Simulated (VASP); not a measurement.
# CsSrF3 (Pm-3m) in VASP: single point with LDA

Aim: the single point of CsSrF3 with LDA.

All numbers are computed with VASP 6.6.1; they aren't measurements. Logs are shortened: lines on timing, memory, paths and dates and some standing lists are left out, and cuts for length are marked.

### 1 The cell of the first run

Symmetry: Pm-3m, No. 221, cubic system. The conventional cell has a = 4.763 Å, b = 4.763 Å, c = 4.763 Å, α = 90.00°, β = 90.00°, γ = 90.00°. Within 4.4 Å of Cs (site symmetry m-3m) lie 12 F at 3.37 Å and 8 Sr at 4.13 Å. Within 3.1 Å of Sr (site symmetry m-3m) lie 6 F at 2.38 Å. F (site symmetry 4/mmm) has 2 Sr at 2.38 Å within 3.1 Å.

### 2 Single point, LDA

INCAR

```
SYSTEM = CsSrF3
PREC = Accurate
ENCUT = 520
EDIFF = 1E-6
ISMEAR = 0
SIGMA = 0.1
LREAL = .FALSE.
LASPH = .TRUE.
NELM = 100
ALGO = Normal
ISIF = 2
LWAVE = .FALSE.
LCHARG = .FALSE.
NBANDS = 28
```

KPOINTS

```
Automatic mesh
0
G
  4 4 4
  0 0 0
```

POSCAR

```
CsSrF3
1.0
    4.7632470100      0.0000000000      0.0000000000
    0.0000000000      4.7632470100      0.0000000000
    0.0000000000      0.0000000000      4.7632470100
Cs Sr F
1 1 3
Direct
    0.0000000000      0.0000000000      0.0000000000
    0.5000000000      0.5000000000      0.5000000000
    0.0000000000      0.5000000000      0.5000000000
    0.5000000000      0.0000000000      0.5000000000
    0.5000000000      0.5000000000      0.0000000000
```

Potentials or basis: VASP PAW LDA potentials, release 64 (Cs_sv, Sr_sv, F).

Launch:

```sh
cat potpaw_LDA.64/Cs_sv/POTCAR potpaw_LDA.64/Sr_sv/POTCAR potpaw_LDA.64/F/POTCAR > POTCAR
mpirun -np 1 vasp_std > vasp.out
```

OUTCAR:

```text
SYSTEM = CsSrF3
   PREC = Accurate
   ENCUT = 520
   EDIFF = 1E-6
   ISMEAR = 0
   LREAL = .FALSE.
   LASPH = .TRUE.
   NELM = 100
   ISIF = 2

 ion  position               nearest neighbor table
   1  0.000  0.000  0.000-   2 4.13   2 4.13   2 4.13   2 4.13   2 4.13   2 4.13   2 4.13   2 4.13

   2  0.500  0.500  0.500-   3 2.38   4 2.38   5 2.38   5 2.38   4 2.38   3 2.38   1 4.13   1 4.13
                             1 4.13   1 4.13   1 4.13   1 4.13   1 4.13   1 4.13
   3  0.000  0.500  0.500-   2 2.38   2 2.38
   4  0.500  0.000  0.500-   2 2.38   2 2.38
   5  0.500  0.500  0.000-   2 2.38   2 2.38

  LATTYP: Found a simple cubic cell.
 ALAT       =     4.7632470100

  Lattice vectors:

 A1 = (   4.7632470100,   0.0000000000,   0.0000000000)
 A2 = (   0.0000000000,   4.7632470100,   0.0000000000)
 A3 = (   0.0000000000,   0.0000000000,   4.7632470100)

Analysis of symmetry for initial positions (statically):
=====================================================================
 Subroutine PRICEL returns:
 Original cell was already a primitive cell.

 Routine SETGRP: Setting up the symmetry group for a
 simple cubic supercell.

 Subroutine GETGRP returns: Found 48 space group operations
 (whereof 48 operations were pure point group operations)
 out of a pool of 48 trial point group operations.

The static configuration has the point symmetry O_h .

Analysis of symmetry for dynamics (positions and initial velocities):
=====================================================================
 Subroutine PRICEL returns:
 Original cell was already a primitive cell.

 Routine SETGRP: Setting up the symmetry group for a
 simple cubic supercell.

 Subroutine GETGRP returns: Found 48 space group operations
 (whereof 48 operations were pure point group operations)
 out of a pool of 48 trial point group operations.

The dynamic configuration has the point symmetry O_h .

 Subroutine INISYM returns: Found 48 space group operations
 (whereof 48 operations are pure point group operations),
 and found     1 'primitive' translations

----------------------------------------------------------------------------------------

                                     Primitive cell

  volume of cell :     108.0710

  direct lattice vectors                    reciprocal lattice vectors
     4.763247010  0.000000000  0.000000000     0.209940824  0.000000000  0.000000000
     0.000000000  4.763247010  0.000000000     0.000000000  0.209940824  0.000000000
     0.000000000  0.000000000  4.763247010     0.000000000  0.000000000  0.209940824

  length of vectors
     4.763247010  4.763247010  4.763247010     0.209940824  0.209940824  0.209940824

  position of ions in fractional coordinates (direct lattice)
     0.000000000  0.000000000  0.000000000
     0.500000000  0.500000000  0.500000000
     0.000000000  0.500000000  0.500000000
     0.500000000  0.000000000  0.500000000
     0.500000000  0.500000000  0.000000000

  ion indices of the primitive-cell ions
   primitive index   ion index
                 1           1
                 2           2
                 3           3
                 4           4
                 5           5

----------------------------------------------------------------------------------------

 KPOINTS: Automatic mesh

Automatic generation of k-mesh.
 Grid dimensions read from file:
 generate k-points for:    4    4    4

 Generating k-lattice:

  Cartesian coordinates                     Fractional coordinates (reciprocal lattice)
     0.052485206  0.000000000  0.000000000     0.250000000  0.000000000  0.000000000
     0.000000000  0.052485206  0.000000000     0.000000000  0.250000000  0.000000000
     0.000000000  0.000000000  0.052485206     0.000000000  0.000000000  0.250000000

  Length of vectors
     0.052485206  0.052485206  0.052485206

  Shift w.r.t. Gamma in fractional coordinates (k-lattice)
     0.000000000  0.000000000  0.000000000

 Subroutine IBZKPT returns following result:
 ===========================================

 Found     10 irreducible k-points:

 Following reciprocal coordinates:
            Coordinates               Weight
  0.000000  0.000000  0.000000      1.000000
  0.250000  0.000000  0.000000      6.000000
  0.500000  0.000000  0.000000      3.000000
  0.250000  0.250000  0.000000     12.000000
  0.500000  0.250000  0.000000     12.000000
  0.500000  0.500000  0.000000      3.000000
  0.250000  0.250000  0.250000      8.000000
  0.500000  0.250000  0.250000     12.000000
  0.500000  0.500000  0.250000      6.000000
  0.500000  0.500000  0.500000      1.000000
   k-points           NKPTS =     10   k-points in BZ     NKDIM =     10   number of bands    NBANDS=     28
   number of dos      NEDOS =    301   number of ions     NIONS =      5
   total plane-waves  NPLWV =  46656
   dimension x,y,z NGX =    36 NGY =   36 NGZ =   36
   dimension x,y,z NGXF=    72 NGYF=   72 NGZF=   72
   ions per type =               1   1   3
   NGX,Y,Z   is equivalent  to a cutoff of  12.56, 12.56, 12.56 a.u.
   NGXF,Y,Z  is equivalent  to a cutoff of  25.13, 25.13, 25.13 a.u.
 SYSTEM =  CsSrF3
   PREC   = accura    normal or accurate (medium, high low for compatibility)
   ISTART =      0    job   : 0-new  1-cont  2-samecut
   ICHARG =      2    charge: 1-file 2-atom 10-const
   ISPIN  =      1    spin polarized calculation?
   LNONCOLLINEAR =      F non collinear calculations
   LSORBIT =      F    spin-orbit coupling
   LASPH  =      T    aspherical Exc in radial PAW
   ENCUT  =  520.0 eV  38.22 Ry    6.18 a.u.   8.86  8.86  8.86*2*pi/ulx,y,z
   NELM   =    100;   NELMIN=  2; NELMDL= -5     # of ELM steps
   EDIFF  = 0.1E-05   stopping-criterion for ELM
   LREAL  =      F    real-space projection
   EDIFFG = 0.1E-04   stopping-criterion for IOM
   NSW    =      0    number of steps for IOM
   IBRION =     -1    ionic relax: 0-MD 1-quasi-New 2-CG
   NFREE  =      0    steps in history (QN), initial steepest desc. (CG)
   ISIF   =      2    stress and relaxation
   ISYM   =      2    0-nonsym 1-usesym 2-fastsym
   POTIM  = 0.5000    time-step for ionic-motion
   TEBEG  =    0.0;   TEEND  =   0.0 temperature during run
   PSTRESS=    0.0 pullay stress
   NELECT =      40.0000    total number of electrons
   NUPDOWN=      -1.0000    fix difference up-down
   EMIN   =  10.00;   EMAX   =-10.00  energy-range for DOS
   EFERMI =   0.00;   METHOD = LEGACY
   ISMEAR =     0;   SIGMA  =   0.10  broadening in eV -4-tet -1-fermi 0-gaus
   EFERMI_NEDOS =   21; number of points for ismear=-14 and -15
   IALGO  =     38    algorithm
   IMIX   =      4    mixing-type and parameters
     AMIX     =   0.40;   BMIX     =  1.00
     AMIX_MAG =   1.60;   BMIX_MAG =  1.00
  volume/ion in A,a.u.               =      21.61       145.86
  Fermi-wavevector in a.u.,A,eV,Ry     =   1.175416  2.221215 18.797858  1.381604
  Thomas-Fermi vector in A             =   2.311797
   LORBIT       =      0    0 simple, 1 ext, 2 COOP (PROOUT), +10 PAW based schemes
   GGA     = CA    functional components
   LHFCALC =     F    Hartree Fock is set to
   AEXX    =    0.0000 exact exchange contribution
   IVDW    =     0    specifies the selected vdW correction
   LEPSILON=     F    determine dielectric tensor
   LRPA    =     F    only Hartree local field effects (RPA)
 non-spin polarized calculation
 Gauss-broadening in eV      SIGMA  =   0.10
  energy-cutoff  :      520.00
  volume of cell :      108.07
 maximum number of plane-waves:      2945
 NGX is ok and might be reduce to    36
   NGX = 17   NGY = 17   NGZ = 17

 number of electron      39.9999960 magnetization

 Free energy of the ion-electron system (eV)
  ---------------------------------------------------
  ext. energy  EPLUGINS =         0.00000000
  ---------------------------------------------------
  free energy    TOTEN  =       -27.12445293 eV

  energy without entropy =      -27.12445293  energy(sigma->0) =      -27.12445293

 E-fermi :  -1.9591     XC(G=0):  -9.0848

 val. band max:       -2.4999085074   @ k =   0.0000   0.0000   0.0000
 cond. band min:       3.5341673064   @ k =   0.0000   0.0000   0.0000
 fundamental gap:      6.0340758138
 Fermi energy:        -1.9590772712

 k-point     1 :       0.0000    0.0000    0.0000
  band No.  band energies     occupation
      1     -32.0960      2.00000
      2     -21.0884      2.00000
      3     -21.0091      2.00000
      4     -21.0091      2.00000
      5     -20.1914      2.00000
      6     -14.4922      2.00000
[... 20 lines left out ...]
     27       9.5356      0.00000
     28       9.5356      0.00000

 k-point     2 :       0.2500    0.0000    0.0000
  band No.  band energies     occupation
      1     -32.0907      2.00000
      2     -21.1469      2.00000
      3     -21.0280      2.00000
      4     -21.0081      2.00000
      5     -20.2196      2.00000
      6     -14.4862      2.00000
[... 20 lines left out ...]
     27       8.6319      0.00000
     28       8.6319      0.00000

 k-point     3 :       0.5000    0.0000    0.0000
  band No.  band energies     occupation
      1     -32.0854      2.00000
      2     -21.2408      2.00000
      3     -21.0072      2.00000
      4     -21.0051      2.00000
      5     -20.2497      2.00000
      6     -14.4802      2.00000
[... 20 lines left out ...]
     27       7.5297      0.00000
     28       7.5297      0.00000

 k-point     4 :       0.2500    0.2500    0.0000
  band No.  band energies     occupation
      1     -32.0855      2.00000
      2     -21.1413      2.00000
      3     -21.1136      2.00000
      4     -21.0119      2.00000
      5     -20.2393      2.00000
      6     -14.4806      2.00000
[... 20 lines left out ...]
     27       7.6574      0.00000
     28       7.8314      0.00000

 k-point     5 :       0.5000    0.2500    0.0000
  band No.  band energies     occupation
      1     -32.0802      2.00000
      2     -21.2268      2.00000
      3     -21.1121      2.00000
      4     -21.0049      2.00000
      5     -20.2599      2.00000
      6     -14.4751      2.00000
[... 20 lines left out ...]
     27       7.9154      0.00000
     28       8.6230      0.00000

 k-point     6 :       0.5000    0.5000    0.0000
  band No.  band energies     occupation
      1     -32.0749      2.00000
      2     -21.2121      2.00000
      3     -21.2121      2.00000
      4     -21.0032      2.00000
      5     -20.2704      2.00000
      6     -14.4699      2.00000
[... 20 lines left out ...]
     27       8.3717      0.00000
     28       9.3905      0.00000

 k-point     7 :       0.2500    0.2500    0.2500
  band No.  band energies     occupation
      1     -32.0802      2.00000
      2     -21.1316      2.00000
      3     -21.1122      2.00000
      4     -21.1122      2.00000
      5     -20.2502      2.00000
      6     -14.1754      2.00000
[... 20 lines left out ...]
     27       8.4163      0.00000
     28       8.6469      0.00000

 k-point     8 :       0.5000    0.2500    0.2500
  band No.  band energies     occupation
      1     -32.0749      2.00000
      2     -21.2188      2.00000
      3     -21.1110      2.00000
      4     -21.1102      2.00000
      5     -20.2614      2.00000
      6     -14.1704      2.00000
[... 20 lines left out ...]
     27       8.0238      0.00000
     28       9.0423      0.00000

 k-point     9 :       0.5000    0.5000    0.2500
  band No.  band energies     occupation
      1     -32.0696      2.00000
      2     -21.2108      2.00000
      3     -21.2108      2.00000
      4     -21.1091      2.00000
      5     -20.2629      2.00000
      6     -14.1650      2.00000
[... 20 lines left out ...]
     27       8.5049      0.00000
     28       9.3028      0.00000

 k-point    10 :       0.5000    0.5000    0.5000
  band No.  band energies     occupation
      1     -32.0643      2.00000
      2     -21.2089      2.00000
      3     -21.2089      2.00000
      4     -21.2089      2.00000
      5     -20.2554      2.00000
      6     -13.8487      2.00000
[... 20 lines left out ...]
     27       9.1040      0.00000
     28       9.2183      0.00000

------------------------ aborting loop because EDIFF is reached ----------------------------------------

  FORCE on cell =-STRESS in cart. coord.  units (eV):
  Direction    XX          YY          ZZ          XY          YZ          ZX
  --------------------------------------------------------------------------------------
  -------------------------------------------------------------------------------------
  Total       -2.0286168     -2.0286168     -2.0286168      0.0000000      0.0000000     -0.0000000
  in kB      -30.0746987    -30.0746987    -30.0746987      0.0000000      0.0000000     -0.0000000
  external PRESSURE =     -30.0746987 kB  Pullay stress =       0.0000000 kB

 VOLUME and BASIS-vectors are now :
 -----------------------------------------------------------------------------
  energy-cutoff  :      520.00
  volume of cell :      108.07
      direct lattice vectors                 reciprocal lattice vectors
     4.763247010  0.000000000  0.000000000     0.209940824  0.000000000  0.000000000
     0.000000000  4.763247010  0.000000000     0.000000000  0.209940824  0.000000000
     0.000000000  0.000000000  4.763247010     0.000000000  0.000000000  0.209940824

 POSITION                                       TOTAL-FORCE (eV/Angst)
 -----------------------------------------------------------------------------------
      0.00000      0.00000      0.00000         0.000000      0.000000      0.000000
      2.38162      2.38162      2.38162         0.000000      0.000000      0.000000
      0.00000      2.38162      2.38162         0.000000      0.000000      0.000000
      2.38162      0.00000      2.38162         0.000000      0.000000      0.000000
      2.38162      2.38162      0.00000         0.000000      0.000000      0.000000
 -----------------------------------------------------------------------------------
    total drift:                                0.000000      0.000000      0.000000

  FREE ENERGIE OF THE ION-ELECTRON SYSTEM (eV)
  ---------------------------------------------------
  free  energy   TOTEN  =       -27.1244529254 eV

  energy  without entropy=      -27.1244529254  energy(sigma->0) =      -27.12445293
```

Wall time 17 s (1 thread of AMD EPYC 9R45 (Zen 5), shared host); peak memory 0.15 GiB.

What came out:

```
Free energy            : -27.1245 eV
Pressure               : -3.0 GPa
Band gap on the k mesh : 6.03 eV, direct
```

Levels at points of the mesh, in eV from the valence-band top:
| k point | band 16 | band 17 | band 18 | band 19 | band 20 | band 21 | band 22 | band 23 | band 24 | band 25 |
| --- | --- | --- | --- | --- | --- | --- | --- | --- | --- | --- |
| (0.00, 0.00, 0.00) | -0.27 | -0.27 | 0.00 | 0.00 | 0.00 | 6.03 | 7.56 | 7.56 | 8.49 | 8.49 |
| (0.50, 0.00, 0.00) | -0.46 | -0.42 | -0.42 | -0.02 | -0.02 | 7.70 | 8.39 | 9.04 | 9.36 | 9.92 |
| (0.50, 0.50, 0.00) | -0.61 | -0.25 | -0.25 | -0.04 | -0.04 | 8.03 | 8.46 | 8.88 | 8.88 | 10.68 |
| (0.50, 0.50, 0.50) | -0.64 | -0.64 | -0.03 | -0.03 | -0.03 | 8.35 | 8.35 | 8.35 | 10.28 | 10.28 |

Caveat: spin-orbit coupling is left out, which moves the levels of the heavy elements.
